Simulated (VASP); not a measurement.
Energy against volume of Pb (fcc). Calculation: PBE GGA with D3 dispersion (Becke-Johnson damping), VASP's PBE PAW potentials (set 64) (plane waves; VASP).

```csv
V (Å³/atom),E (eV/atom)
28.503,-3.93936
29.412,-3.95395
30.322,-3.95925
31.232,-3.95645
32.141,-3.94717
```

Q: Fit a third-order Birch-Murnaghan equation of state.

A: 
```json
{
 "volume_per_atom": "30.44 Å³/atom",
 "bulk_modulus": "45.4 GPa",
 "pressure_derivative_of_the_bulk_modulus": "4.86",
 "lattice_constant_a": "4.957 Å"
}
```

Measured: bulk modulus 47.0 GPa at 0 K (computed value off by -3.4 %), as given by H. Levämäki et al., Physical Review B (2014), arXiv:1402.3671 [corrected for temperature and zero-point phonon effects]; a 4.902 Å at 0 K (computed value off by +1.1 %), as given by Gábor I. Csonka et al., Physical Review B (2009), arXiv:0903.4037 [low-temperature or extrapolated to 0 K; zero-point anharmonic expansion removed].

The compound is Pb in the fcc structure. It was relaxed first.
